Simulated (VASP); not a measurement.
# TiAs (P6_3/mmc) in VASP: a series of runs, part 2 of 2

VASP 6.6.1. The steps go on from the part before.

## 5. Relaxation of cell and atoms, PBEsol+D3(BJ)

This run uses another cell than the first one, of 17.66 Å³/atom.

The input, INCAR:

```
ALGO = Normal
EDIFF = 1E-7
EDIFFG = -0.03
ENCUT = 600
GGA = PS
IBRION = 2
ISIF = 3
ISMEAR = -1
IVDW = 12
LASPH = T
LCHARG = F
LREAL = F
LWAVE = F
NELM = 80
NSW = 80
PREC = Accurate
SIGMA = 0.1
```

The input, KPOINTS:

```
k-points
0
Gamma
  7 7 4
```

The input, POSCAR:

```
TiAs
1.0
    3.6801880000      0.0000000000      0.0000000000
   -1.8400940000      3.1871360000      0.0000000000
    0.0000000000      0.0000000000      6.0236670000
Ti As
2 2
Direct
    0.0000000000      0.0000000000      0.5000000000
    0.0000000000      0.0000000000      0.0000000000
    0.6666666667      0.3333333333      0.7500000000
    0.3333333333      0.6666666667      0.2500000000
```

Potentials or basis: VASP PAW PBE potentials, release 64 (Ti_sv, As).

Run with:

```sh
$ cat potpaw_PBE.64/Ti_sv/POTCAR potpaw_PBE.64/As/POTCAR > POTCAR
$ mpirun -np 1 vasp_std > vasp.out
```

OUTCAR:

```text
EDIFF = 1E-7
   EDIFFG = -0.03
   ENCUT = 600
   GGA = PS
   IBRION = 2
   ISIF = 3
   ISMEAR = -1
   IVDW = 12
   LASPH = T
   LREAL = F
   NELM = 80
   NSW = 80
   PREC = Accurate
 IVDW          = 12

 ion  position               nearest neighbor table
   1  0.000  0.000  0.500-   4 2.60   3 2.60   4 2.60   3 2.60   3 2.60   4 2.60
   2  0.000  0.000  0.000-   4 2.60   3 2.60   4 2.60   3 2.60   3 2.60   4 2.60
   3  0.667  0.333  0.750-   1 2.60   2 2.60   1 2.60   2 2.60   1 2.60   2 2.60
   4  0.333  0.667  0.250-   1 2.60   2 2.60   1 2.60   2 2.60   1 2.60   2 2.60

  LATTYP: Found a hexagonal cell.
 ALAT       =     3.6801880000
 C/A-ratio  =     1.6367824144

  Lattice vectors:

 A1 = (   3.6801880000,   0.0000000000,   0.0000000000)
 A2 = (  -1.8400940000,   3.1871360000,   0.0000000000)
 A3 = (   0.0000000000,   0.0000000000,   6.0236670000)

Analysis of symmetry for initial positions (statically):
=====================================================================
 Subroutine PRICEL returns:
 Original cell was already a primitive cell.

 Routine SETGRP: Setting up the symmetry group for a
 hexagonal supercell.

 Subroutine GETGRP returns: Found 24 space group operations
 (whereof 12 operations were pure point group operations)
 out of a pool of 24 trial point group operations.

The static configuration has the point symmetry D_3d.
 The point group associated with its full space group is D_6h.

Analysis of symmetry for dynamics (positions and initial velocities):
=====================================================================
 Subroutine PRICEL returns:
 Original cell was already a primitive cell.

 Routine SETGRP: Setting up the symmetry group for a
 hexagonal supercell.

 Subroutine GETGRP returns: Found 24 space group operations
 (whereof 12 operations were pure point group operations)
 out of a pool of 24 trial point group operations.

The dynamic configuration has the point symmetry D_3d.
 The point group associated with its full space group is D_6h.

 Subroutine INISYM returns: Found 24 space group operations
[... 96 lines left out ...]
   LSORBIT =      F    spin-orbit coupling
   LASPH  =      T    aspherical Exc in radial PAW
   ENCUT  =  600.0 eV  44.10 Ry    6.64 a.u.   7.35  7.35 12.03*2*pi/ulx,y,z
   NELM   =     80;   NELMIN=  2; NELMDL= -5     # of ELM steps
   EDIFF  = 0.1E-06   stopping-criterion for ELM
   LREAL  =      F    real-space projection
   EDIFFG = -.3E-01   stopping-criterion for IOM
   NSW    =     80    number of steps for IOM
   IBRION =      2    ionic relax: 0-MD 1-quasi-New 2-CG
   NFREE  =      1    steps in history (QN), initial steepest desc. (CG)
   ISIF   =      3    stress and relaxation
   ISYM   =      2    0-nonsym 1-usesym 2-fastsym
   POTIM  = 0.5000    time-step for ionic-motion
   TEBEG  =    0.0;   TEEND  =   0.0 temperature during run
   PSTRESS=    0.0 pullay stress
   NELECT =      34.0000    total number of electrons
   NUPDOWN=      -1.0000    fix difference up-down
   EMIN   =  10.00;   EMAX   =-10.00  energy-range for DOS
   EFERMI =   0.00;   METHOD = LEGACY
   ISMEAR =    -1;   SIGMA  =   0.10  broadening in eV -4-tet -1-fermi 0-gaus
   EFERMI_NEDOS =   21; number of points for ismear=-14 and -15
   IALGO  =     38    algorithm
   IMIX   =      4    mixing-type and parameters
     AMIX     =   0.40;   BMIX     =  1.00
     AMIX_MAG =   1.60;   BMIX_MAG =  1.00
  volume/ion in A,a.u.               =      17.66       119.20
  Fermi-wavevector in a.u.,A,eV,Ry     =   1.282894  2.424317 22.392684  1.645816
  Thomas-Fermi vector in A             =   2.415178
   LORBIT       =      0    0 simple, 1 ext, 2 COOP (PROOUT), +10 PAW based schemes
   GGA     = PS    functional components
   LHFCALC =     F    Hartree Fock is set to
   AEXX    =    0.0000 exact exchange contribution
   IVDW    =    12    specifies the selected vdW correction
   LEPSILON=     F    determine dielectric tensor
   LRPA    =     F    only Hartree local field effects (RPA)
 conjugate gradient relaxation of ions
 non-spin polarized calculation
  energy-cutoff  :      600.00
  volume of cell :       70.65
 maximum number of plane-waves:      2394
 NGX is ok and might be reduce to    30
   NGX = 15   NGY = 15   NGZ = 25

--------------------------------------- Ionic step        1  -------------------------------------------

 number of electron      33.9999992 magnetization

 Free energy of the ion-electron system (eV)
  ---------------------------------------------------
  ext. energy  EPLUGINS =         0.00000000
  ---------------------------------------------------
  free energy    TOTEN  =       -30.76788292 eV

  energy without entropy =      -30.67607859  energy(sigma->0) =      -30.72198075

------------------------ aborting loop because EDIFF is reached ----------------------------------------

 Edisp (eV)   -2.06407

 E8    (eV) :    -1.3899
[... 243 lines left out ...]
--------------------------------------- Ionic step        7  -------------------------------------------

 number of electron      34.0000010 magnetization

 Free energy of the ion-electron system (eV)
  ---------------------------------------------------
  ext. energy  EPLUGINS =         0.00000000
  ---------------------------------------------------
  free energy    TOTEN  =       -30.75121274 eV

  energy without entropy =      -30.66525134  energy(sigma->0) =      -30.70823204

 E-fermi :   8.2527     XC(G=0): -11.5773

 val. band max:        8.2413334296   @ k =   0.0000   0.0000   0.0000
 cond. band min:       8.2806525203   @ k =   0.1429   0.1429   0.5000
 fundamental gap:      0.0393190907
 Fermi energy:         8.2526588113

 k-point     1 :       0.0000    0.0000    0.0000
  band No.  band energies     occupation
      1     -48.6423      2.00000
      2     -48.6145      2.00000
      3     -25.0805      2.00000
      4     -25.0560      2.00000
      5     -25.0560      2.00000
      6     -25.0257      2.00000
[... 600 lines left out ...]
  FREE ENERGIE OF THE ION-ELECTRON SYSTEM (eV)
  ---------------------------------------------------
  free  energy   TOTEN  =       -32.9737586804 eV

  energy  without entropy=      -32.8877972784  energy(sigma->0) =      -32.93077798

 reached required accuracy - stopping structural energy minimisation
```

OSZICAR:

```text
N       E                     dE             d eps       ncg     rms          rms(c)
DAV:   1     0.378332627982E+03    0.37833E+03   -0.18371E+04  1008   0.194E+03
DAV:   2     0.118146449870E+02   -0.36652E+03   -0.36050E+03  1008   0.519E+02
DAV:   3    -0.323982775178E+02   -0.44213E+02   -0.43036E+02  1868   0.148E+02
[... 79 lines left out ...]
DAV:   3    -0.307512126259E+02    0.12800E-03   -0.29966E-04  1281   0.144E-01    0.832E-03
DAV:   4    -0.307512128631E+02   -0.23722E-06   -0.28938E-05  1279   0.436E-02    0.477E-03
DAV:   5    -0.307512128203E+02    0.42802E-07   -0.41546E-06  1519   0.174E-02    0.401E-03
DAV:   6    -0.307512126853E+02    0.13504E-06   -0.82795E-07  1256   0.848E-03    0.173E-03
DAV:   7    -0.307512127429E+02   -0.57677E-07   -0.10453E-07   719   0.311E-03
   7 F= -.32973759E+02 E0= -.32930778E+02  d E =-.184344E-01
```

CONTCAR:

```text
TiAs
   1.00000000000000
     3.5375802895934361    0.0000000000000000    0.0000000000000000
    -1.7687901447967180    3.0636341342442424   -0.0000000000000000
     0.0000000000000000   -0.0000000000000000    6.0612752535248413
  Ti              As
     2     2
Direct
     0.0000000000000000    0.0000000000000000    0.5000000000000000
     0.0000000000000000    0.0000000000000000    0.0000000000000000
     0.6666666667000030    0.3333333332999970    0.7500000000000000
     0.3333333332999970    0.6666666667000030    0.2500000000000000

  0.00000000E+00  0.00000000E+00  0.00000000E+00
  0.00000000E+00  0.00000000E+00  0.00000000E+00
  0.00000000E+00  0.00000000E+00  0.00000000E+00
  0.00000000E+00  0.00000000E+00  0.00000000E+00
```

Run time: 7.1 min. Hardware: 1 thread of Intel Xeon 8259CL, shared host; peak memory 0.24 GiB.

Results:

| Item | Value |
| --- | --- |
| Free energy | -32.9738 eV |
| Relaxed volume | 16.42 Å³/atom |
| Relaxed cell | a = 3.538 Å, b = 3.538 Å, c = 6.061 Å, α = 90.00°, β = 90.00°, γ = 120.00° |
| Space group after relaxing (to 0.1 Å) | P6_3/mmc (No. 194) |
| Energy gained by relaxing | 35.5 meV/atom |
| Ionic steps | 7 |
| Pressure after relaxing | 0.2 GPa |
| Band gap on the k mesh | zero (bands 17 and 18 overlap by 0.98 eV) |
| Dispersion energy per atom | -0.556 eV |

Step by step:
```csv
step,energy change (eV),largest force (eV/Å),pressure (GPa),volume (Å³)
1,0.0000,0.0000,-7.96,70.65
2,-0.0075,0.0000,10.13,62.05
3,-0.1234,0.0000,0.12,66.09
4,-0.1234,0.0000,0.31,66.00
5,-0.1356,0.0000,0.24,65.88
6,-0.1418,0.0000,0.21,65.71
7,-0.1418,0.0000,0.22,65.69
```

Final structure:
```yaml
crystal:
  lattice:
    - [3.53758, 0.00000, 0.00000]
    - [-1.76879, 3.06363, 0.00000]
    - [0.00000, 0.00000, 6.06128]
  atoms:
    - { symbol: Ti, position: [0.00000, 0.00000, 0.50000] }
    - { symbol: Ti, position: [0.00000, 0.00000, 0.00000] }
    - { symbol: As, position: [0.66667, 0.33333, 0.75000] }
    - { symbol: As, position: [0.33333, 0.66667, 0.25000] }
```

Levels at points of the mesh, in eV from the Fermi level:
```csv
k point,band 14,band 15,band 16,band 17,band 18,band 19,band 20,band 21
"(0.00, 0.00, 0.00)",-1.46,-0.07,-0.07,-0.01,-0.01,0.70,1.30,1.30
"(0.00, 0.00, 0.50)",-1.85,-1.85,-1.85,0.52,0.52,0.52,0.52,1.21
```

Caveat: the PAW data sets were made with another functional, which shifts forces and pressure a little.

## 6. Relaxation of cell and atoms, BLYP+D3(BJ)

This run uses another cell than the first one, of 17.66 Å³/atom.

The input, INCAR:

```
SYSTEM = TiAs
AGGAC = 1.0 ; AGGAX = 1.0
ALDAC = 0.0 ; ALDAX = 1.0
ALGO = Normal ; EDIFF = 1E-7
EDIFFG = -0.03 ; ENCUT = 600
GGA = B5 ; IBRION = 2
ISIF = 3 ; ISMEAR = -1
IVDW = 12 ; LASPH = .True.
LCHARG = .False. ; LREAL = .False.
LWAVE = .False. ; NELM = 80
NSW = 80 ; PREC = Accurate
SIGMA = 0.1 ; VDW_A1 = 0.4298
VDW_A2 = 4.2359 ; VDW_S6 = 1.0
VDW_S8 = 2.6996
```

The input, KPOINTS:

```
k-points
0
Gamma
  7 7 4
  0 0 0
```

POSCAR is that of step 5.

Potentials or basis: VASP PAW PBE potentials, release 64 (Ti_sv, As).

Run with:

```sh
$ cat potpaw_PBE.64/Ti_sv/POTCAR potpaw_PBE.64/As/POTCAR > POTCAR
$ mpirun -np 1 vasp_std > vasp.out
```

It took 8 min on 1 thread of Intel Xeon 8259CL, shared host; peak memory 0.24 GiB.

The run converged. Its results:

```
Free energy                           : -30.2216 eV
Relaxed volume                        : 16.91 Å³/atom
Relaxed cell                          : a = 3.600 Å, b = 3.600 Å, c = 6.027 Å, α = 90.00°, β = 90.00°, γ = 120.00°
Space group after relaxing (to 0.1 Å) : P6_3/mmc (No. 194)
Energy gained by relaxing             : 12.3 meV/atom
Ionic steps                           : 6
Pressure after relaxing               : 0.1 GPa
Band gap on the k mesh                : zero (bands 17 and 18 overlap by 0.78 eV)
Dispersion energy per atom            : -1.339 eV
```

The path:
```tsv
step	energy change (eV)	largest force (eV/Å)	pressure (GPa)	volume (Å³)
1	0.0000	0.0000	-4.78	70.65
2	-0.0073	0.0000	5.15	65.40
3	-0.0442	0.0000	0.04	67.83
4	-0.0442	0.0000	0.14	67.78
5	-0.0474	0.0000	0.13	67.72
6	-0.0491	0.0000	0.11	67.63
```

Final structure:
```
Ti As
1.0
     3.59969    0.00000    0.00000
    -1.79984    3.11742    0.00000
     0.00000    0.00000    6.02707
Ti As
2 2
Direct
  0.00000 0.00000 0.50000
  0.00000 0.00000 0.00000
  0.66667 0.33333 0.75000
  0.33333 0.66667 0.25000
```

Levels at points of the mesh, in eV from the Fermi level:
| k point | band 14 | band 15 | band 16 | band 17 | band 18 | band 19 | band 20 | band 21 |
| --- | --- | --- | --- | --- | --- | --- | --- | --- |
| (0.00, 0.00, 0.00) | -1.38 | -0.14 | -0.14 | -0.08 | -0.08 | 0.68 | 0.99 | 0.99 |
| (0.00, 0.00, 0.50) | -1.98 | -1.98 | -1.98 | 0.44 | 0.44 | 0.44 | 0.44 | 1.10 |

Caveat: the PAW data sets were made with another functional, which shifts forces and pressure a little.

## 7. Relaxation of cell and atoms, LDA

This run uses another cell than the first one, of 17.66 Å³/atom.

The input, INCAR:

```
SYSTEM = TiAs
PREC = Accurate
ENCUT = 600
EDIFF = 1E-6
ISMEAR = -1
SIGMA = 0.1
LREAL = .FALSE.
LASPH = .TRUE.
NELM = 60
ALGO = Normal
ISIF = 3
LWAVE = .FALSE.
LCHARG = .FALSE.
IBRION = 2
NSW = 80
EDIFFG = -0.03
```

The input, KPOINTS:

```
Automatic mesh
0
G
  7 7 4
  0 0 0
```

POSCAR is that of step 6.

Potentials or basis: VASP PAW LDA potentials, release 64 (Ti_sv, As).

Run with:

```sh
$ cat potpaw_LDA.64/Ti_sv/POTCAR potpaw_LDA.64/As/POTCAR > POTCAR
$ mpirun -np 1 vasp_std > vasp.out
```

Wall time 5.7 min (1 thread of Intel Xeon 8259CL, shared host); peak memory 0.21 GiB.

Results (log left out):

* Free energy: -31.9228 eV
* Relaxed volume: 16.68 Å³/atom
* Relaxed cell: a = 3.571 Å, b = 3.571 Å, c = 6.043 Å, α = 90.00°, β = 90.00°, γ = 120.00°
* Space group after relaxing (to 0.1 Å): P6_3/mmc (No. 194)
* Energy gained by relaxing: 21.8 meV/atom
* Ionic steps: 7
* Pressure after relaxing: 0.1 GPa
* Band gap on the k mesh: zero (bands 17 and 18 overlap by 0.88 eV)

Step by step:
```
step  energy change (eV)  largest force (eV/Å)  pressure (GPa)  volume (Å³)
   1              0.0000                0.0000           -6.34        70.65
   2             -0.0047                0.0000            7.65        63.74
   3             -0.0768                0.0000            0.08        67.02
   4             -0.0768                0.0000            0.21        66.95
   5             -0.0837                0.0000            0.19        66.86
   6             -0.0869                0.0000            0.16        66.77
   7             -0.0871                0.0000            0.14        66.74
```

Final structure:
```yaml
crystal:
  lattice:
    - [3.57115, 0.00000, 0.00000]
    - [-1.78557, 3.09270, 0.00000]
    - [0.00000, 0.00000, 6.04265]
  atoms:
    - { symbol: Ti, position: [0.00000, 0.00000, 0.50000] }
    - { symbol: Ti, position: [0.00000, 0.00000, 0.00000] }
    - { symbol: As, position: [0.66667, 0.33333, 0.75000] }
    - { symbol: As, position: [0.33333, 0.66667, 0.25000] }
```

Levels at points of the mesh, in eV from the Fermi level:
| k point | band 14 | band 15 | band 16 | band 17 | band 18 | band 19 | band 20 | band 21 |
| --- | --- | --- | --- | --- | --- | --- | --- | --- |
| (0.00, 0.00, 0.00) | -1.41 | -0.12 | -0.12 | -0.03 | -0.03 | 0.76 | 1.20 | 1.20 |
| (0.00, 0.00, 0.50) | -1.88 | -1.88 | -1.88 | 0.48 | 0.48 | 0.48 | 0.48 | 1.18 |

## 8. Overview

```tsv
task	level	potentials or basis	cell	cutoff (eV)	gap on the mesh (eV)	pressure (GPa)	relaxed volume (Å³/atom)
single point	PBEsol+D3(BJ)	VASP PAW PBE potentials, release 64 (Ti_sv, As)	a = 3.536, b = 3.536, c = 6.061 Å, angles 90.0, 90.0, 120.0°, 4 atoms	520	none	0.4	-
single point	BLYP+D3(BJ)	VASP PAW PBE potentials, release 64 (Ti_sv, As)	a = 3.595, b = 3.595, c = 6.020 Å, angles 90.0, 90.0, 120.0°, 4 atoms	520	none	0.6	-
single point	LDA	VASP PAW LDA potentials, release 64 (Ti_sv, As)	a = 3.568, b = 3.568, c = 6.038 Å, angles 90.0, 90.0, 120.0°, 4 atoms	520	none	0.5	-
relaxation of cell and atoms	PBEsol+D3(BJ)	VASP PAW PBE potentials, release 64 (Ti_sv, As)	relaxed from a = 3.680, b = 3.680, c = 6.024 Å, angles 90.0, 90.0, 120.0°, 4 atoms	600	none	0.2	16.42
relaxation of cell and atoms	BLYP+D3(BJ)	VASP PAW PBE potentials, release 64 (Ti_sv, As)	relaxed from a = 3.680, b = 3.680, c = 6.024 Å, angles 90.0, 90.0, 120.0°, 4 atoms	600	none	0.1	16.91
relaxation of cell and atoms	LDA	VASP PAW LDA potentials, release 64 (Ti_sv, As)	relaxed from a = 3.680, b = 3.680, c = 6.024 Å, angles 90.0, 90.0, 120.0°, 4 atoms	600	none	0.1	16.68
```

Alike in all rows: no spin polarisation; k mesh 7 × 7 × 4; smearing fermi-dirac 0.1 eV.

Caveats: the PAW data sets were made with another functional, which shifts forces and pressure a little (at least some runs).

Total energies depend on the potentials used, so only differences within one code and one set of settings carry meaning.
